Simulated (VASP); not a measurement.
# Rb2Ni3S4 (Fmmm) in VASP: a series of runs

The runs below take Rb2Ni3S4 through single point, relaxation of the atoms, with PBEsol.

Program: VASP 6.6.1. These are calculated values, not measurements. Logs are shortened: lines on timing, memory, paths and dates and some standing lists are left out, and cuts for length are marked.

**1. The cell of the first run**

Symmetry: Fmmm, No. 69, orthorhombic system. Conventional cell: a = 5.810 Å, b = 9.853 Å, c = 13.609 Å, α = 90.00°, β = 90.00°, γ = 90.00°. Within 4.4 Å of Rb (site symmetry mm2) lie 8 S at 3.36 to 3.62 Å and 6 Ni at 3.59 to 3.62 Å and 3 Rb at 3.82 to 4.33 Å. Ni (site symmetry mmm) has 4 S at 2.18 Å and 4 Ni at 2.86 Å within 2.9 Å. Within 3.0 Å of Ni (site symmetry 2/m) lie 4 S at 2.19 Å and 4 Ni at 2.86 to 2.90 Å. S (site symmetry m) has 3 Ni at 2.18 to 2.19 Å and 1 S at 2.84 Å within 2.9 Å.

**2. Single point, PBEsol**

INCAR reads:

```
ALGO = Normal ; EDIFF = 1E-6
ENCUT = 520 ; GGA = PS
ISIF = 2 ; ISMEAR = 0
ISYM = 0 ; LASPH = True
LCHARG = True ; LELF = True
LREAL = False ; LVHAR = True
LWAVE = False ; NBANDS = 46
NELM = 100 ; PREC = Accurate
SIGMA = 0.01
```

KPOINTS reads:

```
Automatic mesh
0
Gamma
  2 2 1
  0.25 0.25 0.25
```

POSCAR reads:

```
Rb2Ni3S4
1.0
    2.9047886150      4.9263866150      0.0000000011
    2.9047886150     -4.9263866150      0.0000000011
   -2.9047886125      0.0000000000     -6.8046882111
Rb Ni S
2 3 4
Direct
    0.3409493800      0.3409493800      0.6818987600
    0.6590506200      0.6590506200      0.3181012400
    0.0000000000      0.0000000000      0.0000000000
    0.5000000000      0.0000000000      0.0000000000
    0.0000000000      0.5000000000      0.0000000000
    0.2720665350      0.9366654850      0.2087320200
    0.0633345150      0.7279334650      0.7912679800
    0.9366654850      0.2720665350      0.2087320200
    0.7279334650      0.0633345150      0.7912679800
```

Potentials or basis: VASP PAW PBE potentials, release 64 (Rb_sv, Ni, S).

On the command line:

```sh
$ cat potpaw_PBE.64/Rb_sv/POTCAR potpaw_PBE.64/Ni/POTCAR potpaw_PBE.64/S/POTCAR > POTCAR
$ mpirun -np 1 vasp_std > vasp.out
```

OUTCAR:

```text
EDIFF = 1E-6
   ENCUT = 520
   GGA = PS
   ISIF = 2
   ISMEAR = 0
   ISYM = 0
   LASPH = True
   LREAL = False
   NELM = 100
   PREC = Accurate

 ion  position               nearest neighbor table
   1  0.341  0.341  0.682-   7 3.36   9 3.36   7 3.42   9 3.42   7 3.42   9 3.42   4 3.59   5 3.59
                             4 3.59   5 3.59   8 3.62   6 3.62   3 3.62   3 3.62   2 3.82   2 3.82
   2  0.659  0.659  0.318-   6 3.36   8 3.36   6 3.42   8 3.42   6 3.42   8 3.42   5 3.59   4 3.59
                             4 3.59   5 3.59   7 3.62   9 3.62   3 3.62   3 3.62   1 3.82   1 3.82
   3  0.000  0.000  0.000-   6 2.18   7 2.18   8 2.18   9 2.18   4 2.86   5 2.86   5 2.86   4 2.86
                             2 3.62   1 3.62   2 3.62   1 3.62
   4  0.500  0.000  0.000-   7 2.19   8 2.19   6 2.19   9 2.19   3 2.86   3 2.86   5 2.90   5 2.90
                             2 3.59   1 3.59   2 3.59   1 3.59
   5  0.000  0.500  0.000-   6 2.19   9 2.19   8 2.19   7 2.19   3 2.86   3 2.86   4 2.90   4 2.90
                             1 3.59   2 3.59   2 3.59   1 3.59
   6  0.272  0.937  0.209-   3 2.18   5 2.19   4 2.19   2 3.36   2 3.42   2 3.42   1 3.62
   7  0.063  0.728  0.791-   3 2.18   4 2.19   5 2.19   1 3.36   1 3.42   1 3.42   2 3.62
   8  0.937  0.272  0.209-   3 2.18   4 2.19   5 2.19   2 3.36   2 3.42   2 3.42   1 3.62
   9  0.728  0.063  0.791-   3 2.18   5 2.19   4 2.19   1 3.36   1 3.42   1 3.42   2 3.62

IMPORTANT INFORMATION: All symmetrisations will be switched off!
NOSYMM: (Re-)initialisation of all symmetry stuff for point group C_1.

----------------------------------------------------------------------------------------

                                     Primitive cell

  volume of cell :     194.7517

  direct lattice vectors                    reciprocal lattice vectors
     2.904788615  4.926386615  0.000000001     0.172129565  0.101494267 -0.073478752
     2.904788615 -4.926386615  0.000000001     0.172129565 -0.101494267 -0.073478752
    -2.904788612  0.000000000 -6.804688211     0.000000000  0.000000000 -0.146957505

  length of vectors
     5.719010577  5.719010577  7.398755202     0.212905614  0.212905614  0.146957505

  position of ions in fractional coordinates (direct lattice)
     0.340949380  0.340949380  0.681898760
     0.659050620  0.659050620  0.318101240
     0.000000000  0.000000000  0.000000000
     0.500000000  1.000000000  0.000000000
     1.000000000  0.500000000  0.000000000
     0.272066535  0.936665485  0.208732020
     0.063334515  0.727933465  0.791267980
     0.936665485  0.272066535  0.208732020
     0.727933465  0.063334515  0.791267980

  ion indices of the primitive-cell ions
   primitive index   ion index
                 1           1
                 2           2
                 3           3
[... 90 lines left out ...]
   NELECT =      72.0000    total number of electrons
   NUPDOWN=      -1.0000    fix difference up-down
   EMIN   =  10.00;   EMAX   =-10.00  energy-range for DOS
   EFERMI =   0.00;   METHOD = LEGACY
   ISMEAR =     0;   SIGMA  =   0.01  broadening in eV -4-tet -1-fermi 0-gaus
   EFERMI_NEDOS =   21; number of points for ismear=-14 and -15
   IALGO  =     38    algorithm
   IMIX   =      4    mixing-type and parameters
     AMIX     =   0.40;   BMIX     =  1.00
     AMIX_MAG =   1.60;   BMIX_MAG =  1.00
  volume/ion in A,a.u.               =      21.64       146.03
  Fermi-wavevector in a.u.,A,eV,Ry     =   1.174966  2.220364 18.783452  1.380545
  Thomas-Fermi vector in A             =   2.311354
   LORBIT       =      0    0 simple, 1 ext, 2 COOP (PROOUT), +10 PAW based schemes
   GGA     = PS    functional components
   LHFCALC =     F    Hartree Fock is set to
   AEXX    =    0.0000 exact exchange contribution
   IVDW    =     0    specifies the selected vdW correction
   LEPSILON=     F    determine dielectric tensor
   LRPA    =     F    only Hartree local field effects (RPA)
 non-spin polarized calculation
 Gauss-broadening in eV      SIGMA  =   0.01
  energy-cutoff  :      520.00
  volume of cell :      194.75
 maximum number of plane-waves:      5252
 NGX is ok and might be reduce to    48
   NGX = 21   NGY = 21   NGZ = 27

 number of electron      72.0000012 magnetization

 Free energy of the ion-electron system (eV)
  ---------------------------------------------------
  ext. energy  EPLUGINS =         0.00000000
  ---------------------------------------------------
  free energy    TOTEN  =       -44.87139738 eV

  energy without entropy =      -44.87139738  energy(sigma->0) =      -44.87139738

 E-fermi :   3.8207     XC(G=0):  -9.4534

 val. band max:        3.7541249565   @ k =  -0.3750  -0.3750   0.2500
 cond. band min:       4.7050194353   @ k =   0.1250   0.1250   0.2500
 fundamental gap:      0.9508944788
 Fermi energy:         3.8206914437

 k-point     1 :       0.1250    0.1250    0.2500
  band No.  band energies     occupation
      1     -23.1310      2.00000
      2     -23.0999      2.00000
      3     -10.6430      2.00000
      4      -9.4430      2.00000
      5      -9.0708      2.00000
      6      -8.5374      2.00000
[... 185 lines left out ...]
     45       9.0488      0.00000
     46       9.2440      0.00000

------------------------ aborting loop because EDIFF is reached ----------------------------------------

  FORCE on cell =-STRESS in cart. coord.  units (eV):
  Direction    XX          YY          ZZ          XY          YZ          ZX
  --------------------------------------------------------------------------------------
  -------------------------------------------------------------------------------------
  Total        0.0270825      0.0286334      0.0417975     -0.0006603      0.0000149      0.0122477
  in kB        0.2228017      0.2355604      0.3438585     -0.0054318      0.0001230      0.1007592
  external PRESSURE =       0.2674069 kB  Pullay stress =       0.0000000 kB

 VOLUME and BASIS-vectors are now :
 -----------------------------------------------------------------------------
  energy-cutoff  :      520.00
  volume of cell :      194.75
      direct lattice vectors                 reciprocal lattice vectors
     2.904788615  4.926386615  0.000000001     0.172129565  0.101494267 -0.073478752
     2.904788615 -4.926386615  0.000000001     0.172129565 -0.101494267 -0.073478752
    -2.904788612  0.000000000 -6.804688211     0.000000000  0.000000000 -0.146957505

 POSITION                                       TOTAL-FORCE (eV/Angst)
 -----------------------------------------------------------------------------------
      0.00000      0.00000     -4.64011         0.005078     -0.000000      0.003068
      2.90479      0.00000     -2.16458        -0.005080     -0.000001     -0.003068
      0.00000      0.00000      0.00000        -0.000001      0.000001      0.000000
      1.45239      2.46319      0.00000        -0.000002      0.000000     -0.000001
      1.45239     -2.46319      0.00000         0.000002     -0.000000     -0.000001
      2.90479     -3.27407     -1.42036        -0.006699     -0.006109      0.000364
      0.00000     -3.27407     -5.38433         0.006638     -0.006109     -0.000360
      2.90479      3.27407     -1.42036        -0.006634      0.006107      0.000354
      0.00000      3.27407     -5.38433         0.006699      0.006111     -0.000357
 -----------------------------------------------------------------------------------
    total drift:                                0.000003      0.000001      0.000002

  FREE ENERGIE OF THE ION-ELECTRON SYSTEM (eV)
  ---------------------------------------------------
  free  energy   TOTEN  =       -44.8713973774 eV

  energy  without entropy=      -44.8713973774  energy(sigma->0) =      -44.87139738
```

It took 51 s on 1 thread of Intel Xeon 6975P-C (Granite Rapids), shared host; peak memory 0.34 GiB.

Results:

| Item | Value |
| --- | --- |
| Free energy | -44.8714 eV |
| Pressure | 0.0 GPa |
| Largest force | 0.009 eV/Å |
| Band gap on the k mesh | 0.95 eV (least direct gap 1.04 eV) |

Forces on the atoms (eV/Å):
```
Rb   0.005  0.000  0.003
Rb  -0.005  0.000 -0.003
Ni   0.000  0.000  0.000
Ni   0.000  0.000  0.000
Ni   0.000  0.000  0.000
S   -0.007 -0.006  0.000
S    0.007 -0.006  0.000
S   -0.007  0.006  0.000
S    0.007  0.006  0.000
```

Levels at points of the mesh, in eV from the valence-band top:
```csv
k point,band 32,band 33,band 34,band 35,band 36,band 37,band 38,band 39,band 40,band 41
"(0.12, 0.12, 0.25)",-1.07,-1.05,-0.37,-0.24,-0.18,0.95,1.32,2.14,3.25,3.91
```

Caveat: the PAW data sets were made with another functional, which shifts forces and pressure a little; a shifted mesh leaves out Γ, where band edges can lie.

**3. Relaxation of the atoms, PBEsol**

INCAR reads:

```
ALGO = Normal ; EDIFF = 1E-6
EDIFFG = -0.01 ; ENCUT = 520
GGA = PS ; IBRION = 2
ISIF = 2 ; ISMEAR = 0
ISYM = 0 ; LASPH = True
LCHARG = False ; LREAL = False
LWAVE = False ; NELM = 80
NSW = 100 ; PREC = Accurate
SIGMA = 0.01
```

KPOINTS is that of step 2.

POSCAR reads:

```
Rb2Ni3S4
1.0
    2.9047886150      4.9263866150      0.0000000000
    2.9047886150     -4.9263866150      0.0000000000
   -2.9047886100      0.0000000000     -6.8046882100
Rb Ni S
2 3 4
Direct
    0.3409493800      0.3409493800      0.6818987600
    0.6590506200      0.6590506200      0.3181012400
    0.0000000000      0.0000000000      0.0000000000
    0.5000000000      0.0000000000      0.0000000000
    0.0000000000      0.5000000000      0.0000000000
    0.2720665300      0.9366654800      0.2087320200
    0.0633345200      0.7279334700      0.7912679800
    0.9366654800      0.2720665300      0.2087320200
    0.7279334700      0.0633345200      0.7912679800
```

Potentials or basis: VASP PAW PBE potentials, release 64 (Rb_sv, Ni, S).

On the command line:

```sh
$ cat potpaw_PBE.64/Rb_sv/POTCAR potpaw_PBE.64/Ni/POTCAR potpaw_PBE.64/S/POTCAR > POTCAR
$ mpirun -np 1 vasp_std > vasp.out
```

Run time: 45 s. Hardware: 1 thread of Intel Xeon 6975P-C (Granite Rapids), shared host; peak memory 0.34 GiB.

It converged, with:

| Quantity | Value |
| --- | --- |
| Free energy | -44.8714 eV |
| Pressure after relaxing | 0.0 GPa |
| Largest force after relaxing | 0.009 eV/Å |
| Band gap on the k mesh | 0.95 eV (least direct gap 1.04 eV) |

Forces on the atoms (eV/Å):
```
Rb   0.005  0.000  0.003
Rb  -0.005  0.000 -0.003
Ni   0.000  0.000  0.000
Ni   0.000  0.000  0.000
Ni   0.000  0.000  0.000
S   -0.007 -0.006  0.000
S    0.007 -0.006  0.000
S   -0.007  0.006  0.000
S    0.007  0.006  0.000
```

Final structure:
```
Rb Ni S
1.0
     2.90479    4.92639    0.00000
     2.90479   -4.92639    0.00000
    -2.90479    0.00000   -6.80469
Rb Ni S
2 3 4
Direct
  0.34095 0.34095 0.68190
  0.65905 0.65905 0.31810
  0.00000 0.00000 0.00000
  0.50000 0.00000 0.00000
  0.00000 0.50000 0.00000
  0.27207 0.93667 0.20873
  0.06333 0.72793 0.79127
  0.93667 0.27207 0.20873
  0.72793 0.06333 0.79127
```

Levels at points of the mesh, in eV from the valence-band top:
| k point | band 32 | band 33 | band 34 | band 35 | band 36 | band 37 | band 38 | band 39 | band 40 | band 41 |
| --- | --- | --- | --- | --- | --- | --- | --- | --- | --- | --- |
| (0.12, 0.12, 0.25) | -1.07 | -1.05 | -0.37 | -0.24 | -0.18 | 0.95 | 1.32 | 2.14 | 3.25 | 3.91 |

Caveat: the relaxation stopped at its first step, so nothing moved; the PAW data sets were made with another functional, which shifts forces and pressure a little; a shifted mesh leaves out Γ, where band edges can lie.
